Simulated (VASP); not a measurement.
# Sr2Rh (Fm-3m) in VASP: a series of runs

Aim: see how the results for Sr2Rh move with the level of theory and the settings. Levels: LDA, BLYP. Tasks: single point.

Program: VASP 6.6.1. These are calculated values, not measurements. Logs are shortened: lines on timing, memory, paths and dates and some standing lists are left out, and cuts for length are marked.

## (1) The cell of the first run

It takes space group Fm-3m (No. 225, cubic). The conventional cell has a = 7.302 Å, b = 7.302 Å, c = 7.302 Å, α = 90.00°, β = 90.00°, γ = 90.00°. Sr (site symmetry -43m) has 4 Rh at 3.16 Å and 6 Sr at 3.65 Å within 4.2 Å. Within 4.2 Å of Rh (site symmetry m-3m) lie 8 Sr at 3.16 Å.

## (2) Single point, LDA

Input file INCAR:

```
ALGO = Normal
EDIFF = 1E-6
ENCUT = 500
GGA_COMPAT = F
ISIF = 2
ISMEAR = -1
LASPH = T
LCHARG = F
LREAL = F
LWAVE = F
NBANDS = 24
NELM = 120
PREC = Accurate
SIGMA = 0.15
```

Input file KPOINTS:

```
k-points
0
Gamma
  3 3 3
```

Input file POSCAR:

```
Sr2Rh
1.0
    0.0000000000      3.6509551100      3.6509551100
    3.6509551100      0.0000000000      3.6509551100
    3.6509551100      3.6509551100      0.0000000000
Sr Rh
2 1
Direct
    0.7500000000      0.7500000000      0.7500000000
    0.2500000000      0.2500000000      0.2500000000
    0.0000000000      0.0000000000      0.0000000000
```

Potentials or basis: VASP PAW LDA potentials, release 64 (Sr_sv, Rh_pv).

Launch:

```bash
$ cat potpaw_LDA.64/Sr_sv/POTCAR potpaw_LDA.64/Rh_pv/POTCAR > POTCAR
$ mpirun -np 1 vasp_std > vasp.out
```

OUTCAR:

```text
EDIFF = 1E-6
   ENCUT = 500
   ISIF = 2
   ISMEAR = -1
   LASPH = T
   LREAL = F
   NELM = 120
   PREC = Accurate

 ion  position               nearest neighbor table
   1  0.750  0.750  0.750-   3 3.16   3 3.16   3 3.16   3 3.16   2 3.65   2 3.65   2 3.65   2 3.65
                             2 3.65   2 3.65
   2  0.250  0.250  0.250-   3 3.16   3 3.16   3 3.16   3 3.16   1 3.65   1 3.65   1 3.65   1 3.65
                             1 3.65   1 3.65
   3  0.000  0.000  0.000-   1 3.16   1 3.16   1 3.16   1 3.16   2 3.16   2 3.16   2 3.16   2 3.16

  LATTYP: Found a face centered cubic cell.
 ALAT       =     7.3019102200

  Lattice vectors:

 A1 = (   0.0000000000,   3.6509551100,   3.6509551100)
 A2 = (   3.6509551100,   0.0000000000,   3.6509551100)
 A3 = (   3.6509551100,   3.6509551100,   0.0000000000)

Analysis of symmetry for initial positions (statically):
=====================================================================
 Subroutine PRICEL returns:
 Original cell was already a primitive cell.

 Routine SETGRP: Setting up the symmetry group for a
 face centered cubic supercell.

 Subroutine GETGRP returns: Found 48 space group operations
 (whereof 48 operations were pure point group operations)
 out of a pool of 48 trial point group operations.

The static configuration has the point symmetry O_h .

Analysis of symmetry for dynamics (positions and initial velocities):
=====================================================================
 Subroutine PRICEL returns:
 Original cell was already a primitive cell.

 Routine SETGRP: Setting up the symmetry group for a
 face centered cubic supercell.

 Subroutine GETGRP returns: Found 48 space group operations
 (whereof 48 operations were pure point group operations)
 out of a pool of 48 trial point group operations.

The dynamic configuration has the point symmetry O_h .

 Subroutine INISYM returns: Found 48 space group operations
 (whereof 48 operations are pure point group operations),
 and found     1 'primitive' translations

----------------------------------------------------------------------------------------

                                     Primitive cell

  volume of cell :      97.3306

  direct lattice vectors                    reciprocal lattice vectors
     0.000000000  3.650955110  3.650955110    -0.136950465  0.136950465  0.136950465
     3.650955110  0.000000000  3.650955110     0.136950465 -0.136950465  0.136950465
     3.650955110  3.650955110  0.000000000     0.136950465  0.136950465 -0.136950465

  length of vectors
     5.163230232  5.163230232  5.163230232     0.237205163  0.237205163  0.237205163

  position of ions in fractional coordinates (direct lattice)
     0.750000000  0.750000000  0.750000000
     0.250000000  0.250000000  0.250000000
     0.000000000  0.000000000  0.000000000

  ion indices of the primitive-cell ions
   primitive index   ion index
                 1           1
                 2           2
                 3           3

----------------------------------------------------------------------------------------

 KPOINTS: k-points

Automatic generation of k-mesh.
 Grid dimensions read from file:
 generate k-points for:    3    3    3

 Generating k-lattice:

  Cartesian coordinates                     Fractional coordinates (reciprocal lattice)
    -0.045650155  0.045650155  0.045650155     0.333333333  0.000000000  0.000000000
     0.045650155 -0.045650155  0.045650155     0.000000000  0.333333333  0.000000000
     0.045650155  0.045650155 -0.045650155     0.000000000  0.000000000  0.333333333

  Length of vectors
     0.079068388  0.079068388  0.079068388

  Shift w.r.t. Gamma in fractional coordinates (k-lattice)
     0.000000000  0.000000000  0.000000000

 Subroutine IBZKPT returns following result:
 ===========================================

 Found      4 irreducible k-points:

 Following reciprocal coordinates:
            Coordinates               Weight
  0.000000  0.000000  0.000000      1.000000
  0.333333  0.000000  0.000000      8.000000
  0.333333  0.333333  0.000000      6.000000
 -0.333333  0.333333  0.000000     12.000000
   k-points           NKPTS =      4   k-points in BZ     NKDIM =      4   number of bands    NBANDS=     24
   number of dos      NEDOS =    301   number of ions     NIONS =      3
   total plane-waves  NPLWV =  64000
   dimension x,y,z NGX =    40 NGY =   40 NGZ =   40
   dimension x,y,z NGXF=    80 NGYF=   80 NGZF=   80
   ions per type =               2   1
   NGX,Y,Z   is equivalent  to a cutoff of  12.88, 12.88, 12.88 a.u.
   NGXF,Y,Z  is equivalent  to a cutoff of  25.76, 25.76, 25.76 a.u.
 SYSTEM =  unknown system
   PREC   = accura    normal or accurate (medium, high low for compatibility)
   ISTART =      0    job   : 0-new  1-cont  2-samecut
   ICHARG =      2    charge: 1-file 2-atom 10-const
   ISPIN  =      1    spin polarized calculation?
   LNONCOLLINEAR =      F non collinear calculations
   LSORBIT =      F    spin-orbit coupling
   LASPH  =      T    aspherical Exc in radial PAW
   ENCUT  =  500.0 eV  36.75 Ry    6.06 a.u.   9.41  9.41  9.41*2*pi/ulx,y,z
   NELM   =    120;   NELMIN=  2; NELMDL= -5     # of ELM steps
   EDIFF  = 0.1E-05   stopping-criterion for ELM
   LREAL  =      F    real-space projection
   EDIFFG = 0.1E-04   stopping-criterion for IOM
   NSW    =      0    number of steps for IOM
   IBRION =     -1    ionic relax: 0-MD 1-quasi-New 2-CG
   NFREE  =      0    steps in history (QN), initial steepest desc. (CG)
   ISIF   =      2    stress and relaxation
   ISYM   =      2    0-nonsym 1-usesym 2-fastsym
   POTIM  = 0.5000    time-step for ionic-motion
   TEBEG  =    0.0;   TEEND  =   0.0 temperature during run
   PSTRESS=    0.0 pullay stress
   NELECT =      35.0000    total number of electrons
   NUPDOWN=      -1.0000    fix difference up-down
   EMIN   =  10.00;   EMAX   =-10.00  energy-range for DOS
   EFERMI =   0.00;   METHOD = LEGACY
   ISMEAR =    -1;   SIGMA  =   0.15  broadening in eV -4-tet -1-fermi 0-gaus
   EFERMI_NEDOS =   21; number of points for ismear=-14 and -15
   IALGO  =     38    algorithm
   IMIX   =      4    mixing-type and parameters
     AMIX     =   0.40;   BMIX     =  1.00
     AMIX_MAG =   1.60;   BMIX_MAG =  1.00
  volume/ion in A,a.u.               =      32.44       218.94
  Fermi-wavevector in a.u.,A,eV,Ry     =   1.164165  2.199952 18.439690  1.355279
  Thomas-Fermi vector in A             =   2.300706
   LORBIT       =      0    0 simple, 1 ext, 2 COOP (PROOUT), +10 PAW based schemes
   GGA     = CA    functional components
   LHFCALC =     F    Hartree Fock is set to
   AEXX    =    0.0000 exact exchange contribution
   IVDW    =     0    specifies the selected vdW correction
   LEPSILON=     F    determine dielectric tensor
   LRPA    =     F    only Hartree local field effects (RPA)
 non-spin polarized calculation
  energy-cutoff  :      500.00
  volume of cell :       97.33
 maximum number of plane-waves:      2492
 NGX is ok and might be reduce to    40
   NGX = 19   NGY = 19   NGZ = 19

 number of electron      35.0000003 magnetization

 Free energy of the ion-electron system (eV)
  ---------------------------------------------------
  ext. energy  EPLUGINS =         0.00000000
  ---------------------------------------------------
  free energy    TOTEN  =       -12.77672822 eV

  energy without entropy =      -12.63376450  energy(sigma->0) =      -12.70524636

 E-fermi :   2.9239     XC(G=0):  -9.2526

 val. band max:        2.7044042503   @ k =   0.3333   0.0000   0.0000
 cond. band min:       3.1951691138   @ k =  -0.3333   0.3333   0.0000
 fundamental gap:      0.4907648635
 Fermi energy:         2.9239223442

 k-point     1 :       0.0000    0.0000    0.0000
  band No.  band energies     occupation
      1     -41.8660      2.00000
      2     -41.8660      2.00000
      3     -41.8660      2.00000
      4     -32.2342      2.00000
      5     -32.1229      2.00000
      6     -14.5302      2.00000
[... 16 lines left out ...]
     23       7.8072      0.00000
     24       9.5479      0.00000

 k-point     2 :       0.3333    0.0000    0.0000
  band No.  band energies     occupation
      1     -41.8663      2.00000
      2     -41.8660      2.00000
      3     -41.8660      2.00000
      4     -32.2052      2.00000
      5     -32.1501      2.00000
      6     -14.4546      2.00000
[... 16 lines left out ...]
     23       6.9316      0.00000
     24       7.6740      0.00000

 k-point     3 :       0.3333    0.3333    0.0000
  band No.  band energies     occupation
      1     -41.8663      2.00000
      2     -41.8660      2.00000
      3     -41.8660      2.00000
      4     -32.2044      2.00000
      5     -32.1501      2.00000
      6     -14.5703      2.00000
[... 16 lines left out ...]
     23       6.4042      0.00000
     24       7.3149      0.00000

 k-point     4 :      -0.3333    0.3333    0.0000
  band No.  band energies     occupation
      1     -41.8663      2.00000
      2     -41.8662      2.00000
      3     -41.8660      2.00000
      4     -32.1771      2.00000
      5     -32.1768      2.00000
      6     -14.6314      2.00000
[... 16 lines left out ...]
     23       6.3869      0.00000
     24       6.5012      0.00000

------------------------ aborting loop because EDIFF is reached ----------------------------------------

  FORCE on cell =-STRESS in cart. coord.  units (eV):
  Direction    XX          YY          ZZ          XY          YZ          ZX
  --------------------------------------------------------------------------------------
  -------------------------------------------------------------------------------------
  Total       -2.0793062     -2.0793062     -2.0793062      0.0000000      0.0000000      0.0000000
  in kB      -34.2278453    -34.2278453    -34.2278453      0.0000000      0.0000000      0.0000000
  external PRESSURE =     -34.2278453 kB  Pullay stress =       0.0000000 kB

 VOLUME and BASIS-vectors are now :
 -----------------------------------------------------------------------------
  energy-cutoff  :      500.00
  volume of cell :       97.33
      direct lattice vectors                 reciprocal lattice vectors
     0.000000000  3.650955110  3.650955110    -0.136950465  0.136950465  0.136950465
     3.650955110  0.000000000  3.650955110     0.136950465 -0.136950465  0.136950465
     3.650955110  3.650955110  0.000000000     0.136950465  0.136950465 -0.136950465

 POSITION                                       TOTAL-FORCE (eV/Angst)
 -----------------------------------------------------------------------------------
      5.47643      5.47643      5.47643         0.000000      0.000000      0.000000
      1.82548      1.82548      1.82548        -0.000000     -0.000000     -0.000000
      0.00000      0.00000      0.00000        -0.000000     -0.000000      0.000000
 -----------------------------------------------------------------------------------
    total drift:                               -0.000000      0.000000      0.000000

  FREE ENERGIE OF THE ION-ELECTRON SYSTEM (eV)
  ---------------------------------------------------
  free  energy   TOTEN  =       -12.7767282186 eV

  energy  without entropy=      -12.6337645003  energy(sigma->0) =      -12.70524636
```

Wall time 15 s (1 thread of Intel Xeon 8259CL, shared host); peak memory 0.19 GiB.

What came out:

* Free energy: -12.7767 eV
* Pressure: -3.4 GPa
* Band gap on the k mesh: zero (an odd number of electrons rules out a gap without spin polarisation)

Levels at points of the mesh, in eV from the Fermi level:
```csv
k point,band 15,band 16,band 17,band 18,band 19,band 20
"(0.00, 0.00, 0.00)",-1.10,-1.10,-1.10,0.63,0.63,0.63
```

Caveat: the k points lie up to 0.50 Å⁻¹ apart, too coarse for converged energies and pressures of a metal.

## (3) Single point, BLYP

Input file INCAR:

```
PREC = Accurate
ENCUT = 500
EDIFF = 1E-6
ISMEAR = -1
SIGMA = 0.15
LREAL = False
LASPH = True
NELM = 120
ALGO = Normal
ISIF = 2
LWAVE = False
LCHARG = False
GGA = B5
ALDAX = 1.0
AGGAX = 1.0
AGGAC = 1.0
ALDAC = 0.0
NBANDS = 24
GGA_COMPAT = False
```

Input file KPOINTS:

```
Automatic mesh
0
Gamma
  3 3 3
```

POSCAR is that of step 2.

Potentials or basis: VASP PAW PBE potentials, release 64 (Sr_sv, Rh_pv).

Launch:

```bash
$ cat potpaw_PBE.64/Sr_sv/POTCAR potpaw_PBE.64/Rh_pv/POTCAR > POTCAR
$ mpirun -np 1 vasp_std > vasp.out
```

Run time: 40 s. Hardware: 1 thread of Intel Xeon 8259CL, shared host; peak memory 0.23 GiB.

Results (log left out):

```
Free energy            : -9.1869 eV
Pressure               : 1.7 GPa
Band gap on the k mesh : zero (an odd number of electrons rules out a gap without spin polarisation)
```

Levels at points of the mesh, in eV from the Fermi level:
```csv
k point,band 14,band 15,band 16,band 17,band 18,band 19,band 20,band 21
"(0.00, 0.00, 0.00)",-1.62,-1.16,-1.16,-1.16,0.56,0.56,0.56,2.56
```

Caveat: the k points lie up to 0.50 Å⁻¹ apart, too coarse for converged energies and pressures of a metal; the PAW data sets were made with another functional, which shifts forces and pressure a little.

The gap in the log of VASP goes by the Fermi energy; the results here count the filled bands.